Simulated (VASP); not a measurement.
# LaAgSb2: structure and properties in VASP, part 2 of 7

How well does r2SCAN reproduce what experiment finds for LaAgSb2? The cell is relaxed first, and properties follow on it. The start is a computed cell from the Materials Project.

VASP 6.6.1; r2SCAN; plane waves and PAW (La, Ag, Sb).

Still holding for the runs below: The k-mesh is coarse for a metal.

So far. Step 2 (Relaxing cell and atoms (r2SCAN)): It ends with a largest force of 0.009 eV/Å and a pressure of 0.00 GPa.

### Step 3. Single point with fields (r2SCAN)

A single point on the relaxed cell gives a clean self-consistent state, with density, ELF and potential written out.

INCAR reads:

```
SYSTEM = LaAgSb2
PREC = Accurate
ENCUT = 400
EDIFF = 1E-06
NELM = 100
ISMEAR = 0
SIGMA = 0.05
LREAL = .FALSE.
ALGO = Normal
METAGGA = R2SCAN
LASPH = .TRUE.
NBANDS = 40
LORBIT = 11
LWAVE = .FALSE.
LCHARG = .TRUE.
ISIF = 2
LELF = .TRUE.
LVHAR = .TRUE.
```

POSCAR reads:

```
LaAgSb2
1.0
    4.4118369873      0.0000000000      0.0000000000
    0.0000000000      4.4118369873      0.0000000000
    0.0000000000      0.0000000000     11.0432034876
La Ag Sb
2 2 4
Direct
    0.0000000000      0.5000000000      0.2623327903
    0.5000000000      0.0000000000      0.7376672097
    0.0000000000      0.0000000000      0.0000000000
    0.5000000000      0.5000000000      0.0000000000
    0.0000000000      0.5000000000      0.8325542166
    0.5000000000      0.0000000000      0.1674457834
    0.0000000000      0.0000000000      0.5000000000
    0.5000000000      0.5000000000      0.5000000000
```

KPOINTS reads:

```
Automatic mesh
0
Gamma
5 5 2
0 0 0
```

The projector-augmented-wave data sets are La, Ag and Sb (PBE family, release 64).

Started as:

```
> mpirun -np 4 vasp_std
```

What it wrote:

```text
[banner, memory and clock lines left out]
running    4 mpi-ranks, on    1 nodes
 distrk:  each k-point on    4 cores,    1 groups
 distr:  one band on    1 cores,    4 groups

 POSCAR found type information on POSCAR LaAgSb
 POSCAR found :  3 types and       8 ions
 [... a notice as in an earlier step ...]

 LDA part: xc-table for (None), standard interpolation
 POSCAR, INCAR and KPOINTS ok, starting setup
 FFT: planning ... GRIDC
 FFT: planning ... GRID_SOFT
 FFT: planning ... GRID
 WAVECAR not read
 entering main loop
       N       E                     dE             d eps       ncg     rms          rms(c)
DAV:   1     0.405435519575E+03    0.40544E+03   -0.20375E+04   960   0.159E+03
DAV:   2    -0.836727114893E+02   -0.48911E+03   -0.45362E+03  1160   0.333E+02
DAV:   3    -0.202960528380E+03   -0.11929E+03   -0.11423E+03  1336   0.170E+02
DAV:   4    -0.225946714013E+03   -0.22986E+02   -0.21617E+02  1872   0.700E+01
DAV:   5    -0.227938524184E+03   -0.19918E+01   -0.19506E+01  1656   0.215E+01    0.109E+01
DAV:   6    -0.211749494405E+03    0.16189E+02   -0.34804E+01  1496   0.418E+01    0.120E+01
DAV:   7    -0.211833767437E+03   -0.84273E-01   -0.47695E+00  1656   0.157E+01    0.684E+00
DAV:   8    -0.211730979733E+03    0.10279E+00   -0.11264E+00  1480   0.705E+00    0.242E+00
DAV:   9    -0.211770219606E+03   -0.39240E-01   -0.21904E-01  1680   0.264E+00    0.614E-01
DAV:  10    -0.211764609143E+03    0.56105E-02   -0.50154E-02  1696   0.173E+00    0.295E-01
DAV:  11    -0.211766716674E+03   -0.21075E-02   -0.14183E-02  1864   0.587E-01    0.907E-02
DAV:  12    -0.211766972664E+03   -0.25599E-03   -0.13759E-03  1752   0.198E-01    0.341E-02
DAV:  13    -0.211766959183E+03    0.13482E-04   -0.17122E-04  1808   0.872E-02    0.190E-02
DAV:  14    -0.211766956029E+03    0.31531E-05   -0.33552E-05  1592   0.291E-02    0.909E-03
DAV:  15    -0.211766955092E+03    0.93776E-06   -0.33073E-06  1200   0.116E-02
   1 F= -.21176696E+03 E0= -.21176417E+03  d E =-.556450E-02
```

It took 62 s on 4 MPI ranks of Intel Xeon Platinum 8488C (Sapphire Rapids), shared host; peak memory 0.73 GiB.

OUTCAR, selected parts (step 3):

```text
  LATTYP: Found a simple tetragonal cell.
 ALAT       =     4.4118369873
 C/A-ratio  =     2.5030851138

 Found     12 irreducible k-points:

   ENCUT  =  400.0 eV  29.40 Ry    5.42 a.u.   7.19  7.19 18.01*2*pi/ulx,y,z

   NELECT =      64.0000    total number of electrons

 E-fermi :   7.7766

 k-point     1 :       0.0000    0.0000    0.0000
  band No.  band energies     occupation
    ...
     26       4.7766      2.00000
     27       6.6151      2.00000
     28       6.6151      2.00000
     29       6.8881      2.00000
     30       7.1362      2.00000
     31       8.2188      0.00000
     32       8.2188      0.00000
     33       8.4707      0.00000
     34       9.5428      0.00000
     35       9.9866      0.00000
    ...

 k-point     2 :       0.2000    0.0000    0.0000
  band No.  band energies     occupation
    ...
     28       6.4513      2.00000
     29       6.6940      2.00000
     30       7.4064      2.00000
     31       7.5660      2.00000
     32       7.6645      1.99848
     33       9.2288      0.00000
     34       9.5368      0.00000
     35       9.6016      0.00000
     36       9.6453      0.00000
     37       9.8358      0.00000
    ...

  Total        0.0061058      0.0061058      0.0197629      0.0000000     -0.0000000      0.0000000
  in kB        0.0455112      0.0455112      0.1473082      0.0000000     -0.0000000      0.0000000
  external PRESSURE =       0.0794435 kB  Pullay stress =       0.0000000 kB

  energy-cutoff  :      400.00
  volume of cell :      214.95
      direct lattice vectors                 reciprocal lattice vectors
     4.411836987  0.000000000  0.000000000     0.226662953  0.000000000  0.000000000
     0.000000000  4.411836987  0.000000000     0.000000000  0.226662953  0.000000000
     0.000000000  0.000000000 11.043203488     0.000000000  0.000000000  0.090553434

 POSITION                                       TOTAL-FORCE (eV/Angst)
 -----------------------------------------------------------------------------------
      0.00000      2.20592      2.89699         0.000000      0.000000     -0.011036
      2.20592      0.00000      8.14621        -0.000000     -0.000000      0.011036
      0.00000      0.00000      0.00000        -0.000000      0.000000      0.000000
      2.20592      2.20592      0.00000        -0.000000     -0.000000      0.000000
      0.00000      2.20592      9.19407        -0.000000     -0.000000     -0.001418
      2.20592      0.00000      1.84914        -0.000000     -0.000000      0.001418
      0.00000      0.00000      5.52160        -0.000000      0.000000      0.000000
      2.20592      2.20592      5.52160        -0.000000     -0.000000      0.000000
 -----------------------------------------------------------------------------------
    total drift:                                0.000000      0.000000      0.000000

  FREE ENERGIE OF THE ION-ELECTRON SYSTEM (eV)
  ---------------------------------------------------
  free  energy   TOTEN  =      -211.7669550917 eV

  energy  without entropy=     -211.7613905897  energy(sigma->0) =     -211.76417284

 total charge
# of ion       s       p       d       f       tot
--------------------------------------------------
    1        1.981   5.669   0.686   0.128   8.463
    2        1.981   5.669   0.686   0.128   8.463
    3        0.403   0.325   9.169   0.000   9.897
    4        0.403   0.325   9.169   0.000   9.897
    5        1.100   1.376   0.026   0.000   2.503
    6        1.100   1.376   0.026   0.000   2.503
    7        1.156   1.239   0.030   0.000   2.425
    8        1.156   1.239   0.030   0.000   2.425
--------------------------------------------------
tot          9.280  17.219  19.822   0.256  46.577

[... 5 parts as in an earlier step ...]

[... 6 further parts left out ...]
```

Numbers from this step:

| Item | Value |
| --- | --- |
| SCF cycles | 15 |
| free energy (TOTEN) | -211.7670 eV |
| energy at zero smearing | -211.7642 eV |
| pressure | 0.007944 GPa |

Valence electrons inside each PAW sphere by angular momentum. Sphere charges, by row:

```
atom  s (e)  p (e)  d (e)  f (e)  tot (e)
 La1  1.981  5.669  0.686  0.128    8.463
 La2  1.981  5.669  0.686  0.128    8.463
 Ag3  0.403  0.325  9.169      0    9.897
 Ag4  0.403  0.325  9.169      0    9.897
 Sb5    1.1  1.376  0.026      0    2.503
 Sb6    1.1  1.376  0.026      0    2.503
 Sb7  1.156  1.239   0.03      0    2.425
 Sb8  1.156  1.239   0.03      0    2.425
```

Electrostatic potential energy in the ac plane at fractional y = 0.000, with atoms of La and Ag and Sb within 0.2 Å of it. With pseudopotentials it is smooth inside the atoms' cores, unlike the true potential.

Ten even steps from '_' (-93 eV) to '@' (4 eV), each cell a mean:
```
--==**%%@@@@@@@@@@@@@@##++--
**##%%@@@@@@@@@@@@@@@@@@%%**
@@@@@@@@@@@@@@@@@@@@@@@@@@@@
@@@@@@@@@@%%%%%%%%@@@@@@@@@@
@@@@@@@@%%**==--++##%%@@@@@@
@@@@@@%%**::______==##@@@@@@
@@@@@@%%**..______--##@@@@@@
@@@@@@@@%%++--::==**%%@@@@@@
@@@@@@@@@@%%%%##%%%%@@@@@@@@
%%%%@@@@@@@@@@@@@@@@@@@@@@%%
::--**%%@@@@@@@@@@@@@@%%++--
____--%%@@@@@@@@@@@@@@**::__
__..==%%@@@@@@@@@@@@@@##--..
++**%%@@@@@@@@@@@@@@@@@@##++
@@@@@@@@@@@@@@@@@@@@@@@@@@@@
@@@@@@@@@@@@@@@@@@@@@@@@@@@@
@@@@@@@@@@@@@@@@@@@@@@@@@@@@
@@@@@@@@@@@@%%%%%%@@@@@@@@@@
@@@@@@@@%%++::::--**%%@@@@@@
@@@@@@@@**::______==##@@@@@@
@@@@@@@@##--____..==%%@@@@@@
%%@@@@@@@@##++++**%%@@@@@@%%
==++##@@@@@@@@@@@@@@@@%%**++
::--++%%@@@@@@@@@@@@@@##==::
```
Columns run along a (4.4 Å; values clipped at the 3rd and 97th percentile), rows up along c (11.0 Å). Atoms in or near the plane, at fractional coordinates: La at (0.50, 0.74), Ag at (0.00, 0.00), Sb at (0.50, 0.17), Sb at (0.00, 0.50).

Valence density in the ac plane at fractional y = 0.000, with atoms of La and Ag and Sb within 0.2 Å of it. It is the smooth field of the valence electrons, not physical close to the nuclei.

Ten steps, logarithmic in the rise over the least value, from '0' (-0.3 e/Å³) to '9' (6.7 e/Å³), each cell a mean:
```
98754333334579
76543333334456
44433333333444
33334455444333
33345667664433
33346765675433
33346764675433
33345677765433
44444455544444
44444433344444
44444333344444
03444333344442
24444333344443
44444333334444
44443333333444
43333333333334
33333444433333
33344444444433
33444444454443
33445420344443
44444432444444
55444444444445
87644444444568
99754443444689
```
Columns run along a (4.4 Å), rows up along c (11.0 Å). Atoms in or near the plane, at fractional coordinates: La at (0.50, 0.74), Ag at (0.00, 0.00), Sb at (0.50, 0.17), Sb at (0.00, 0.50).

ELF in the ac plane at fractional y = 0.000, with atoms of La and Ag and Sb within 0.2 Å of it. It is the smooth field of the valence electrons, not physical close to the nuclei.

Ten even steps from '_' (0.01) to '@' (0.91), each cell a mean:
```
____::::::..........::::..__
::::::::....______..::::::::
::::::....__________....::::
......__..--****++::____....
....__..++%%@@@@@@##==____..
..____==%%@@**++##@@##::____
..____++%%@@++==##@@%%::____
==::..::**@@@@%%@@%%++....--
%%%%++::::==++**++--::--**%%
@@@@@@**--..______::==%%@@@@
%%@@@@%%**--..__..==##%%@@@@
**######**--......==**%%##**
####%%##++::____..--**%%%%##
@@@@@@##==..______::++%%@@@@
@@@@%%++::________..--##%%@@
##**==::..............::++**
::....::==++******++--::..::
....==**%%%%@@@@@@%%##++--..
..--**%%@@%%%%%%%%@@@@%%++::
::--**%%%%##**++**%%%%%%++::
::::++##%%##++++**%%%%**==::
::::::==**##########**--::::
....::::--++******++--::::..
____..::::::------::::::..__
```
Columns run along a (4.4 Å), rows up along c (11.0 Å). Atoms in or near the plane, at fractional coordinates: La at (0.50, 0.74), Ag at (0.00, 0.00), Sb at (0.50, 0.17), Sb at (0.00, 0.50).

In this run the pressure is 0.01 GPa, small enough to go on.

### Step 4. Band structure (r2SCAN)

The mesh alone shows little of the dispersion and can miss band extrema, so KPOINTS_OPT adds a path through the symmetry points after the self-consistent cycle.

Edit INCAR of step 3 so:

```diff
@@ -11,8 +11,6 @@
 LASPH = .TRUE.
-NBANDS = 40
+NBANDS = 52
 LORBIT = 11
 LWAVE = .FALSE.
-LCHARG = .TRUE.
-ISIF = 2
-LELF = .TRUE.
-LVHAR = .TRUE.
+LCHARG = .FALSE.
+KPAR = 4
```

POSCAR is that of step 3.

KPOINTS is that of step 3.

KPOINTS_OPT reads:

```
Line mode
12
Line-mode
Reciprocal
  0.00000000   0.00000000   0.00000000 GAMMA
  0.00000000   0.50000000   0.00000000 X

  0.00000000   0.50000000   0.00000000 X
  0.50000000   0.50000000   0.00000000 M

  0.50000000   0.50000000   0.00000000 M
  0.00000000   0.00000000   0.00000000 GAMMA

  0.00000000   0.00000000   0.00000000 GAMMA
  0.00000000   0.00000000   0.50000000 Z

  0.00000000   0.00000000   0.50000000 Z
  0.00000000   0.50000000   0.50000000 R

  0.00000000   0.50000000   0.50000000 R
  0.50000000   0.50000000   0.50000000 A

  0.50000000   0.50000000   0.50000000 A
  0.00000000   0.00000000   0.50000000 Z

  0.00000000   0.50000000   0.00000000 X
  0.00000000   0.50000000   0.50000000 R

  0.50000000   0.50000000   0.00000000 M
  0.50000000   0.50000000   0.50000000 A
```

Started as:

```
> mpirun -np 4 vasp_std
```

What it wrote:

```text
[banner, memory and clock lines left out]
running    4 mpi-ranks, on    1 nodes
 distrk:  each k-point on    1 cores,    4 groups
 distr:  one band on    1 cores,    1 groups

 POSCAR found type information on POSCAR LaAgSb
 POSCAR found :  3 types and       8 ions
 [... a notice as in an earlier step ...]

 LDA part: xc-table for (None), standard interpolation
 POSCAR, INCAR and KPOINTS ok, starting setup
 FFT: planning ... GRIDC
 FFT: planning ... GRID_SOFT
 FFT: planning ... GRID
 WAVECAR not read
 entering main loop
       N       E                     dE             d eps       ncg     rms          rms(c)
DAV:   1     0.398693620850E+03    0.39869E+03   -0.19162E+04  1248   0.122E+03
DAV:   2    -0.118069065310E+03   -0.51676E+03   -0.44404E+03  1468   0.276E+02
DAV:   3    -0.217154306342E+03   -0.99085E+02   -0.87168E+02  1464   0.134E+02
DAV:   4    -0.227501107436E+03   -0.10347E+02   -0.10027E+02  2280   0.424E+01
DAV:   5    -0.228122292448E+03   -0.62119E+00   -0.61866E+00  2352   0.108E+01    0.108E+01
DAV:   6    -0.211861503421E+03    0.16261E+02   -0.25793E+01  2024   0.308E+01    0.115E+01
DAV:   7    -0.211830589215E+03    0.30914E-01   -0.36467E+00  2264   0.908E+00    0.691E+00
DAV:   8    -0.211735252322E+03    0.95337E-01   -0.93555E-01  1944   0.536E+00    0.216E+00
DAV:   9    -0.211765779274E+03   -0.30527E-01   -0.15194E-01  2056   0.189E+00    0.562E-01
DAV:  10    -0.211765915381E+03   -0.13611E-03   -0.33395E-02  2184   0.116E+00    0.287E-01
DAV:  11    -0.211767055978E+03   -0.11406E-02   -0.11035E-02  2408   0.396E-01    0.661E-02
DAV:  12    -0.211766956390E+03    0.99588E-04   -0.84540E-04  2176   0.179E-01    0.311E-02
DAV:  13    -0.211766956208E+03    0.18208E-06   -0.13675E-04  2272   0.554E-02    0.139E-02
DAV:  14    -0.211766955053E+03    0.11559E-05   -0.14208E-05  2128   0.181E-02    0.499E-03
DAV:  15    -0.211766954754E+03    0.29805E-06   -0.15895E-06  1304   0.778E-03
   1 F= -.21176695E+03 E0= -.21176417E+03  d E =-.556272E-02
 Start KPOINTS_OPT (optional k-point list driver)
k-point batch [1-12\108]
       N       E                     dE             ncg
DAV:   1     0.752874771235E+04    0.17455E+03     1248
DAV:   2     0.851424513216E+03   -0.66773E+04     1472
DAV:   3    -0.398174076021E+03   -0.12496E+04     1528
DAV:   4    -0.499735870420E+03   -0.10156E+03     2208
DAV:   5    -0.506075587559E+03   -0.63397E+01     2440
DAV:   6    -0.506542287166E+03   -0.46670E+00     2220
DAV:   7    -0.506574132002E+03   -0.31845E-01     2408
DAV:   8    -0.506576950949E+03   -0.28189E-02     2160
DAV:   9    -0.506577174103E+03   -0.22315E-03     2376
DAV:  10    -0.506577196023E+03   -0.21920E-04     1648
DAV:  11    -0.506577197653E+03   -0.16304E-05     1544
DAV:  12    -0.506577197767E+03   -0.11377E-06     1224
[...]
k-point batch [97-108\108]
       N       E                     dE             ncg
DAV:   1     0.712601930882E+04   -0.14084E+05     1248
DAV:   2     0.549327331507E+03   -0.65767E+04     1520
DAV:   3    -0.629647257878E+03   -0.11790E+04     1476
DAV:   4    -0.703433858419E+03   -0.73787E+02     2144
DAV:   5    -0.708102916020E+03   -0.46691E+01     2440
DAV:   6    -0.708316064204E+03   -0.21315E+00     2232
DAV:   7    -0.708328487334E+03   -0.12423E-01     2464
DAV:   8    -0.708329216900E+03   -0.72957E-03     2224
DAV:   9    -0.708329264162E+03   -0.47262E-04     2096
DAV:  10    -0.708329267317E+03   -0.31546E-05     1608
DAV:  11    -0.708329267497E+03   -0.18000E-06     1072
```

Run time: 6.7 min. Hardware: 4 MPI ranks; peak memory 1.5 GiB; 26 min of CPU time.

From OUTCAR (step 4):

```text
 Found     12 irreducible k-points:

   k-points           NKPTS =     12   k-points in BZ     NKDIM =     12   number of bands    NBANDS=     52

   NELECT =      64.0000    total number of electrons

 E-fermi :   7.7767

 k-point     1 :       0.0000    0.0000    0.0000
  band No.  band energies     occupation
    ...
     26       4.7766      2.00000
     27       6.6151      2.00000
     28       6.6151      2.00000
     29       6.8880      2.00000
     30       7.1362      2.00000
     31       8.2188      0.00000
     32       8.2188      0.00000
     33       8.4706      0.00000
     34       9.5427      0.00000
     35       9.9864      0.00000
    ...

 k-point     2 :       0.2000    0.0000    0.0000
  band No.  band energies     occupation
    ...
     28       6.4512      2.00000
     29       6.6940      2.00000
     30       7.4064      2.00000
     31       7.5659      2.00000
     32       7.6645      1.99849
     33       9.2287      0.00000
     34       9.5367      0.00000
     35       9.6015      0.00000
     36       9.6452      0.00000
     37       9.8357      0.00000
    ...

  Total        0.0030639      0.0030639      0.0167198      0.0000000      0.0000000      0.0000000
  in kB        0.0228373      0.0228373      0.1246258      0.0000000      0.0000000      0.0000000
  external PRESSURE =       0.0567668 kB  Pullay stress =       0.0000000 kB

 POSITION                                       TOTAL-FORCE (eV/Angst)
 -----------------------------------------------------------------------------------
      0.00000      2.20592      2.89699        -0.000000      0.000000     -0.012507
      2.20592      0.00000      8.14621        -0.000000      0.000000      0.012507
      0.00000      0.00000      0.00000        -0.000000      0.000000     -0.000000
      2.20592      2.20592      0.00000         0.000000     -0.000000     -0.000000
      0.00000      2.20592      9.19407        -0.000000     -0.000000     -0.001533
      2.20592      0.00000      1.84914        -0.000000      0.000000      0.001533
      0.00000      0.00000      5.52160        -0.000000     -0.000000     -0.000000
      2.20592      2.20592      5.52160        -0.000000      0.000000     -0.000000
 -----------------------------------------------------------------------------------
    total drift:                                0.000000      0.000000     -0.000000

  FREE ENERGIE OF THE ION-ELECTRON SYSTEM (eV)
  ---------------------------------------------------
  free  energy   TOTEN  =      -211.7669547545 eV

  energy  without entropy=     -211.7613920330  energy(sigma->0) =     -211.76417339

[... 10 parts as in an earlier step ...]

[... 4 further parts left out ...]
```

Spin-orbit coupling is off here; with elements this heavy it splits and shifts levels by tenths of an eV or more.

Numbers from this step:

| Quantity | Value |
| --- | --- |
| bands | 52 |
| pressure | 0.005677 GPa |

Electronic bands along the path, in eV, zero at the Fermi level; # counts the bands kept:

```
          point    #19    #20    #21    #22    #23    #24   #25   #26
              Γ  -0.89  -0.64   0.44   0.44   0.69   1.77  2.21  2.34
0.45 of the way  -1.07  -0.49  -0.23  -0.14   1.55   1.65  1.79  1.80
              X  -1.17  -1.17  -0.62  -0.62  -0.13  -0.13  2.26  2.26
0.55 of the way  -1.66  -1.66  -0.81  -0.81   2.00   2.00  2.35  2.35
              M  -2.04  -2.04  -1.53  -1.53   2.29   2.29  2.46  2.46
0.45 of the way  -1.47  -1.14  -0.85  -0.44   1.24   1.75  2.22  2.34
              Γ  -0.89  -0.64   0.44   0.44   0.69   1.77  2.21  2.34
0.45 of the way  -0.85  -0.82   0.47   0.47   0.64   1.75  2.15  2.35
              Z  -1.11  -0.79   0.51   0.51   0.56   1.74  2.11  2.36
0.45 of the way  -1.10  -0.66  -0.45  -0.15   1.40   1.69  1.73  1.79
              R  -0.59  -0.59  -0.49  -0.49   0.25   0.25  1.71  1.71
0.45 of the way  -1.40  -1.40  -0.58  -0.58   1.52   1.52  2.41  2.41
              A  -1.82  -1.82  -1.57  -1.57   2.02   2.02  2.33  2.33
0.55 of the way  -1.04  -0.94  -0.78  -0.57   0.50   1.86  2.24  2.30
              Z  -1.11  -0.79   0.51   0.51   0.56   1.74  2.11  2.36
      jump to X  -1.17  -1.17  -0.62  -0.62  -0.13  -0.13  2.26  2.26
0.45 of the way  -0.82  -0.82  -0.56  -0.56  -0.02  -0.02  2.05  2.05
              R  -0.59  -0.59  -0.49  -0.49   0.25   0.25  1.71  1.71
      jump to M  -2.04  -2.04  -1.53  -1.53   2.29   2.29  2.46  2.46
0.55 of the way  -1.92  -1.92  -1.55  -1.55   2.22   2.22  2.31  2.31
              A  -1.82  -1.82  -1.57  -1.57   2.02   2.02  2.33  2.33
```

Of the projections kept (La, Ag, Sb), the largest for each band there; the rest of the weight can lie on other orbitals:

```
point      #19      #20      #21      #22      #23      #24      #25      #26
    Γ  La 0.57  Sb 0.49  Sb 0.47  Sb 0.47  La 0.62  La 0.81  La 0.84  La 0.90
    X  Sb 0.56  Sb 0.56  Sb 0.64  Sb 0.64  Sb 0.74  Sb 0.74  La 0.80  La 0.80
    M  Sb 0.50  Sb 0.50  Sb 0.73  Sb 0.73  La 0.91  La 0.91  La 0.96  La 0.96
    Γ  La 0.57  Sb 0.49  Sb 0.47  Sb 0.47  La 0.62  La 0.81  La 0.84  La 0.90
    Z  Sb 0.48  La 0.51  Sb 0.49  Sb 0.49  La 0.79  La 0.68  La 0.86  La 0.90
    R  Sb 0.56  Sb 0.56  Sb 0.64  Sb 0.64  Sb 0.68  Sb 0.68  La 0.54  La 0.54
```

There is no gap at this level.

(Continued in part 3 of 7.)

[Lines on the potential files, build, host, timing and source positions are cut from VASP's logs without a mark.]

[Logs are printed without paths, hosts, clocks, repeated set-up lines and the standing remarks that a program may print on its own settings, such as how far it seeks lower states.]

[Hosts, paths, dates, database ids (printed as entryN), source tags and the programs' standing remarks are cut or masked in the printed files.]

[A measured line is paired with the nearest computed mode of its activity, which favours agreement.]

[In band tables of VASP the shares of atoms and orbitals are scaled to a sum of 1 inside the atoms' spheres.]
